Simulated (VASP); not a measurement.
# What goes wrong when the modes of EuTiO3 are computed with a bad input, part 3 of 3

Aim: see how common mistakes in a phonon run show up, on EuTiO3. The starting structure is a measured crystal structure from the Crystallography Open Database.

VASP 6.6.1.

Results so far: reference T1u (3) 609.3 cm⁻¹; a cutoff far too low T1u (3) 793.5 cm⁻¹.

**4. Modes with a loose electronic threshold**

Level of this step: LDA, DFT+U (Eu f 6 eV, Ti d 4 eV), spin-polarised from a ferromagnetic start; plane waves and PAW (Eu, Ti_sv, O) (VASP).

A slip made on purpose: a loose electronic threshold. Against step 2 the input has EDIFF = 1E-04 (also changed: NELM).

INCAR reads:

```
SYSTEM = EuTiO3
PREC = Accurate
ENCUT = 520
EDIFF = 1E-04
NELM = 60
ISMEAR = 0
SIGMA = 0.03
LREAL = .FALSE.
ALGO = Normal
GGA = CA
NBANDS = 32
ISPIN = 2
MAGMOM = 7 1 0 0 0
LDAU = .TRUE.
LDAUTYPE = 2
LDAUL = 3 2 -1
LDAUU = 6 4 0
LDAUJ = 0 0 0
LDAUPRINT = 1
LASPH = .TRUE.
LMAXMIX = 6
AMIX = 0.2
BMIX = 1E-04
AMIX_MAG = 0.8
BMIX_MAG = 1E-04
LORBIT = 11
LWAVE = .FALSE.
LCHARG = .FALSE.
KPAR = 4
IBRION = 6
NFREE = 2
POTIM = 0.015
NSW = 1
ISIF = 2
```

POSCAR reads:

```
EuTiO3
1.0
    3.8832902841      0.0000000000      0.0000000000
    0.0000000000      3.8832902841      0.0000000000
    0.0000000000      0.0000000000      3.8832902841
Eu Ti O
1 1 3
Direct
    0.0000000000      0.0000000000      0.0000000000
    0.5000000000      0.5000000000      0.5000000000
    0.5000000000      0.0000000000      0.5000000000
    0.0000000000      0.5000000000      0.5000000000
    0.5000000000      0.5000000000      0.0000000000
```

KPOINTS reads:

```
Automatic mesh
0
Gamma
6 6 6
0 0 0
```

Potentials, in the order of the species: Eu, Ti_sv and O (PBE family, release 64).

Started as:

```sh
$ mpirun -np 4 vasp_std
```

The program printed:

```text
[... set-up lines as in an earlier step ...]
 entering main loop
       N       E                     dE             d eps       ncg     rms          rms(c)
[... 12 cycles as in an earlier step ...]
DAV:  13    -0.500636522248E+02   -0.35401E-03   -0.47308E-03  4400   0.129E+00    0.473E-01
DAV:  14    -0.500638330421E+02   -0.18082E-03   -0.10969E-03  4184   0.408E-01    0.435E-01
DAV:  15    -0.500637875886E+02    0.45453E-04   -0.89876E-04  3176   0.569E-01
   1 F= -.50063788E+02 E0= -.50063788E+02  d E =-.392582E-19  mag=     7.0002
[... from here on, the cycles between the ionic steps are left out ...]
   2 F= -.50063513E+02 E0= -.50063513E+02  d E =-.531412E-18  mag=     7.0000
   3 F= -.50063510E+02 E0= -.50063510E+02  d E =-.588899E-18  mag=     7.0000
   4 F= -.50062693E+02 E0= -.50062693E+02  d E =-.346798E-18  mag=     7.0000
   5 F= -.50062682E+02 E0= -.50062682E+02  d E =-.295637E-15  mag=     7.0000
   6 F= -.50063436E+02 E0= -.50063436E+02  d E =-.590416E-15  mag=     7.0000
   7 F= -.50063437E+02 E0= -.50063437E+02  d E =-.488404E-15  mag=     7.0000
   8 F= -.50061823E+02 E0= -.50061823E+02  d E =-.376482E-15  mag=     7.0000
   9 F= -.50061814E+02 E0= -.50061814E+02  d E =-.341673E-15  mag=     7.0000
 Finite differences progress:
  Degree of freedom:   4/  4
  Displacement:        2/  2
  Total:               8/  8
```

Elapsed: 4.1 min, on 4 MPI ranks of AMD EPYC 7R43, shared host; peak memory 1.6 GiB.

Parts of OUTCAR (step 4):

```text
  Total       -0.0201598     -0.0002084     -0.0201598      0.0000000      0.0000000      0.0000000
  in kB       -0.5515667     -0.0057031     -0.5515667      0.0000000      0.0000000      0.0000000
  external PRESSURE =      -0.3696121 kB  Pullay stress =       0.0000000 kB

 POSITION                                       TOTAL-FORCE (eV/Angst)
 -----------------------------------------------------------------------------------
      0.00000      0.00000      0.00000        -0.000000     -0.008656      0.000000
      1.94165      1.94165      1.94165        -0.000000     -0.103405      0.000000
      1.94165     -0.01500      1.94165        -0.000000      0.273930      0.000000
      0.00000      1.94165      1.94165         0.000000     -0.080934      0.000000
      1.94165      1.94165      0.00000         0.000000     -0.080934      0.000000
 -----------------------------------------------------------------------------------
    total drift:                               -0.005619     -0.000496     -0.000000

  FREE ENERGIE OF THE ION-ELECTRON SYSTEM (eV)
  ---------------------------------------------------
  free  energy   TOTEN  =       -50.0618141786 eV

  energy  without entropy=      -50.0618141786  energy(sigma->0) =      -50.06181418

[... 3 parts as in an earlier step ...]

[... 1 further part left out ...]
[key lines of the parts left out:]
E-fermi :   5.8312
```

Three frequencies should lie near zero, those of the translations, and here fewer than three do (the smallest in size are -21.8, -21.8 and -21.8 cm⁻¹), so no mode of this run is used. As printed, the frequencies run from -21.8 to 615.5 cm⁻¹, imaginary ones as negative numbers.

**5. Modes with one-sided displacements**

A slip made on purpose: one-sided displacements. Against step 2 the input has NFREE = 1 (also changed: NELM).

INCAR: that of step 4 with these lines changed.

```diff
@@ -3,3 +3,3 @@
 ENCUT = 520
-EDIFF = 1E-04
+EDIFF = 1E-08
 NELM = 60
@@ -30,3 +30,3 @@
 IBRION = 6
-NFREE = 2
+NFREE = 1
 POTIM = 0.015
```

POSCAR is that of step 4.

KPOINTS is that of step 4.

Started as:

```sh
$ mpirun -np 4 vasp_std
```

The program printed:

```text
[... set-up lines as in an earlier step ...]
 entering main loop
       N       E                     dE             d eps       ncg     rms          rms(c)
[... 24 cycles as in an earlier step ...]
   1 F= -.50063844E+02 E0= -.50063844E+02  d E =-.493253E-18  mag=     7.0000
[...]
2 F= -.50063523E+02 E0= -.50063523E+02  d E =-.538831E-18  mag=     7.0000
[...]
3 F= -.50062679E+02 E0= -.50062679E+02  d E =-.136444E-15  mag=     7.0000
[...]
4 F= -.50063439E+02 E0= -.50063439E+02  d E =-.489270E-15  mag=     7.0000
[...]
5 F= -.50061813E+02 E0= -.50061813E+02  d E =-.381429E-15  mag=     7.0000
 Finite differences progress:
  Degree of freedom:   4/  4
  Displacement:        1/  1
  Total:               4/  4
```

Run time: 4.4 min. Hardware: 4 MPI ranks; peak memory 1.4 GiB.

Parts of OUTCAR (step 5):

```text
  Total       -0.0120756      0.0042939     -0.0120756      0.0000000      0.0000000      0.0000000
  in kB       -0.3303844      0.1174798     -0.3303844      0.0000000      0.0000000      0.0000000
  external PRESSURE =      -0.1810964 kB  Pullay stress =       0.0000000 kB

 POSITION                                       TOTAL-FORCE (eV/Angst)
 -----------------------------------------------------------------------------------
      0.00000      0.00000      0.00000        -0.000000      0.014671      0.000000
      1.94165      1.94165      1.94165        -0.000000      0.105240      0.000000
      1.94165      0.01500      1.94165         0.000000     -0.270633      0.000000
      0.00000      1.94165      1.94165        -0.000000      0.075361      0.000000
      1.94165      1.94165      0.00000        -0.000000      0.075361      0.000000
 -----------------------------------------------------------------------------------
    total drift:                               -0.000030     -0.000270      0.000000

  FREE ENERGIE OF THE ION-ELECTRON SYSTEM (eV)
  ---------------------------------------------------
  free  energy   TOTEN  =       -50.0618133901 eV

  energy  without entropy=      -50.0618133901  energy(sigma->0) =      -50.06181339

[... 3 parts as in an earlier step ...]

[... 1 further part left out ...]
[key lines of the parts left out:]
E-fermi :   5.8310
```

With one-sided displacements the modes are T1u (3) 609.2, T1u (2) 258.8, T2u 214.6, T1u (1) 92.6 cm⁻¹; the largest shift is -0.3 cm⁻¹, in T2u, from the reference.

**6. Modes with spin polarisation switched off**

A slip made on purpose: spin polarisation switched off. Against step 2 the input has no ISPIN, no MAGMOM and another starting structure (also changed: NELM, NBANDS, AMIX, BMIX, AMIX_MAG and BMIX_MAG). The cell comes from a relaxation at this level, not shown (57.58 Å³).

INCAR reads:

```
SYSTEM = EuTiO3
PREC = Accurate
ENCUT = 520
EDIFF = 1E-08
NELM = 100
ISMEAR = 0
SIGMA = 0.03
LREAL = .FALSE.
ALGO = Normal
GGA = CA
NBANDS = 29
LDAU = .TRUE.
LDAUTYPE = 2
LDAUL = 3 2 -1
LDAUU = 6 4 0
LDAUJ = 0 0 0
LDAUPRINT = 1
LASPH = .TRUE.
LMAXMIX = 6
LORBIT = 11
LWAVE = .FALSE.
LCHARG = .FALSE.
KPAR = 4
IBRION = 6
NFREE = 2
POTIM = 0.015
NSW = 1
ISIF = 2
```

POSCAR: that of step 5 with these lines changed.

```diff
@@ -2,5 +2,5 @@
 1.0
-    3.8832902841      0.0000000000      0.0000000000
-    0.0000000000      3.8832902841      0.0000000000
-    0.0000000000      0.0000000000      3.8832902841
+    3.8614491966      0.0000000000      0.0000000000
+    0.0000000000      3.8614491966      0.0000000000
+    0.0000000000      0.0000000000      3.8614491966
 Eu Ti O
```

KPOINTS is that of step 5.

Started as:

```sh
$ mpirun -np 4 vasp_std
```

The program printed:

```text
[... set-up lines as in an earlier step ...]
 entering main loop
       N       E                     dE             d eps       ncg     rms          rms(c)
DAV:   1     0.469310604801E+03    0.46931E+03   -0.21253E+04  1654   0.655E+03
DAV:   2     0.585944918360E+02   -0.41072E+03   -0.38234E+03  1627   0.847E+02
DAV:   3    -0.341428798041E+02   -0.92737E+02   -0.87770E+02  2045   0.248E+02
DAV:   4    -0.421305424581E+02   -0.79877E+01   -0.78212E+01  2158   0.657E+01
[...]
DAV:  30    -0.402019640346E+02   -0.12752E-07   -0.32078E-08  1139   0.395E-03    0.181E-03
DAV:  31    -0.402019640213E+02    0.13288E-07   -0.92541E-09   848   0.301E-03    0.129E-03
DAV:  32    -0.402019640211E+02    0.28831E-09   -0.36359E-08  1313   0.197E-03
   1 F= -.40201964E+02 E0= -.40195352E+02  d E =-.132239E-01
[... from here on, the cycles between the ionic steps are left out ...]
   2 F= -.40201580E+02 E0= -.40194962E+02  d E =-.132348E-01
   3 F= -.40201580E+02 E0= -.40194965E+02  d E =-.132306E-01
   4 F= -.40200276E+02 E0= -.40193670E+02  d E =-.132132E-01
   5 F= -.40200276E+02 E0= -.40193670E+02  d E =-.132133E-01
   6 F= -.40201531E+02 E0= -.40194916E+02  d E =-.132304E-01
   7 F= -.40201531E+02 E0= -.40194916E+02  d E =-.132301E-01
   8 F= -.40199483E+02 E0= -.40192871E+02  d E =-.132237E-01
   9 F= -.40199483E+02 E0= -.40192872E+02  d E =-.132229E-01
 Finite differences progress:
  Degree of freedom:   4/  4
  Displacement:        2/  2
  Total:               8/  8
```

Elapsed: 5.8 min, on 4 MPI ranks; peak memory 1.1 GiB; 22 min of CPU time.

Parts of OUTCAR (step 6):

```text
  Total       -0.0016888      0.0144212     -0.0016888      0.0000000      0.0000000      0.0000000
  in kB       -0.0469941      0.4012932     -0.0469941      0.0000000      0.0000000      0.0000000
  external PRESSURE =       0.1024350 kB  Pullay stress =       0.0000000 kB

 POSITION                                       TOTAL-FORCE (eV/Angst)
 -----------------------------------------------------------------------------------
      0.00000      0.00000      0.00000        -0.000000     -0.022618      0.000000
      1.93072      1.93072      1.93072         0.000000     -0.170032      0.000000
      1.93072     -0.01500      1.93072         0.000000      0.327715      0.000000
      0.00000      1.93072      1.93072         0.000000     -0.067533      0.000000
      1.93072      1.93072      0.00000         0.000000     -0.067533      0.000000
 -----------------------------------------------------------------------------------
    total drift:                               -0.000000      0.000233     -0.000000

  FREE ENERGIE OF THE ION-ELECTRON SYSTEM (eV)
  ---------------------------------------------------
  free  energy   TOTEN  =       -40.1994832020 eV

  energy  without entropy=      -40.1862603307  energy(sigma->0) =      -40.19287177

[... 3 further parts left out ...]
[key lines of the parts left out:]
E-fermi :   6.9214
```

With spin polarisation switched off the modes are T1u (3) 661.6, T1u (2) 295.6, T2u 210.9, T1u (1) 109.5 cm⁻¹; the largest shift is +52.3 cm⁻¹, in T1u (3), from the reference.

**7. All runs side by side**

```
                           run                 ended  T1u (3)  T1u (2)    T2u  T1u (1)  core minutes
                     reference             converged    609.3    258.6  214.9     92.7          28.8
          a cutoff far too low             converged    793.5    352.2  295.7    114.8          12.1
  a loose electronic threshold  finished, not usable        -        -      -        -          16.3
       one-sided displacements             converged    609.2    258.8  214.6     92.6          17.4
spin polarisation switched off             converged    661.6    295.6  210.9    109.5          23.1
```

Modes are in cm⁻¹, degenerate ones as one, matched between runs by symmetry and order. A number in brackets counts the listed modes of one symmetry from the lowest. The symmetry labels come from an automatic analysis and can be wrong where levels nearly coincide. Core minutes are wall time times ranks of the run shown, on a shared host.

**8. What came out**

* T1u (3), reference: 609.3 cm⁻¹
* T1u (1), reference: 92.7 cm⁻¹
* T1u (3), a cutoff far too low: 793.5 cm⁻¹
* T1u (1), a cutoff far too low: 114.8 cm⁻¹
* T1u (3), one-sided displacements: 609.2 cm⁻¹
* T1u (1), one-sided displacements: 92.6 cm⁻¹
* T1u (3), spin polarisation switched off: 661.6 cm⁻¹
* T1u (1), spin polarisation switched off: 109.5 cm⁻¹
* run with a loose electronic threshold: finished, not usable

Finished, but so rough that the translations don't all come out near zero: a loose electronic threshold. Finished, but with signs in the output that stand out against the reference: a cutoff far too low, with modes off by up to +184 cm⁻¹, in T1u (3) (signs: a pressure of -136.4 GPa on the undisplaced cell); spin polarisation switched off, with modes off by up to +52 cm⁻¹, in T1u (3) (signs: no moments, where the reference has 7.00 μB a cell and -6.4 GPa at the first ionic step (of the first relaxations, not shown; reference: -3.3 GPa)). Little came of one-sided displacements in this material. The frequencies are harmonic, and the splitting of polar modes by their long-range field is left out. Further runs on this material are not shown.

[Lines on the potential files, build, host, timing and source positions are cut from VASP's logs without a mark.]

[Logs are printed without paths, hosts, clocks, repeated set-up lines and the standing remarks that a program may print on its own settings, such as how far it seeks lower states.]

[Hosts, paths, dates, database ids (printed as entryN), source tags and the programs' standing remarks are cut or masked in the printed files.]
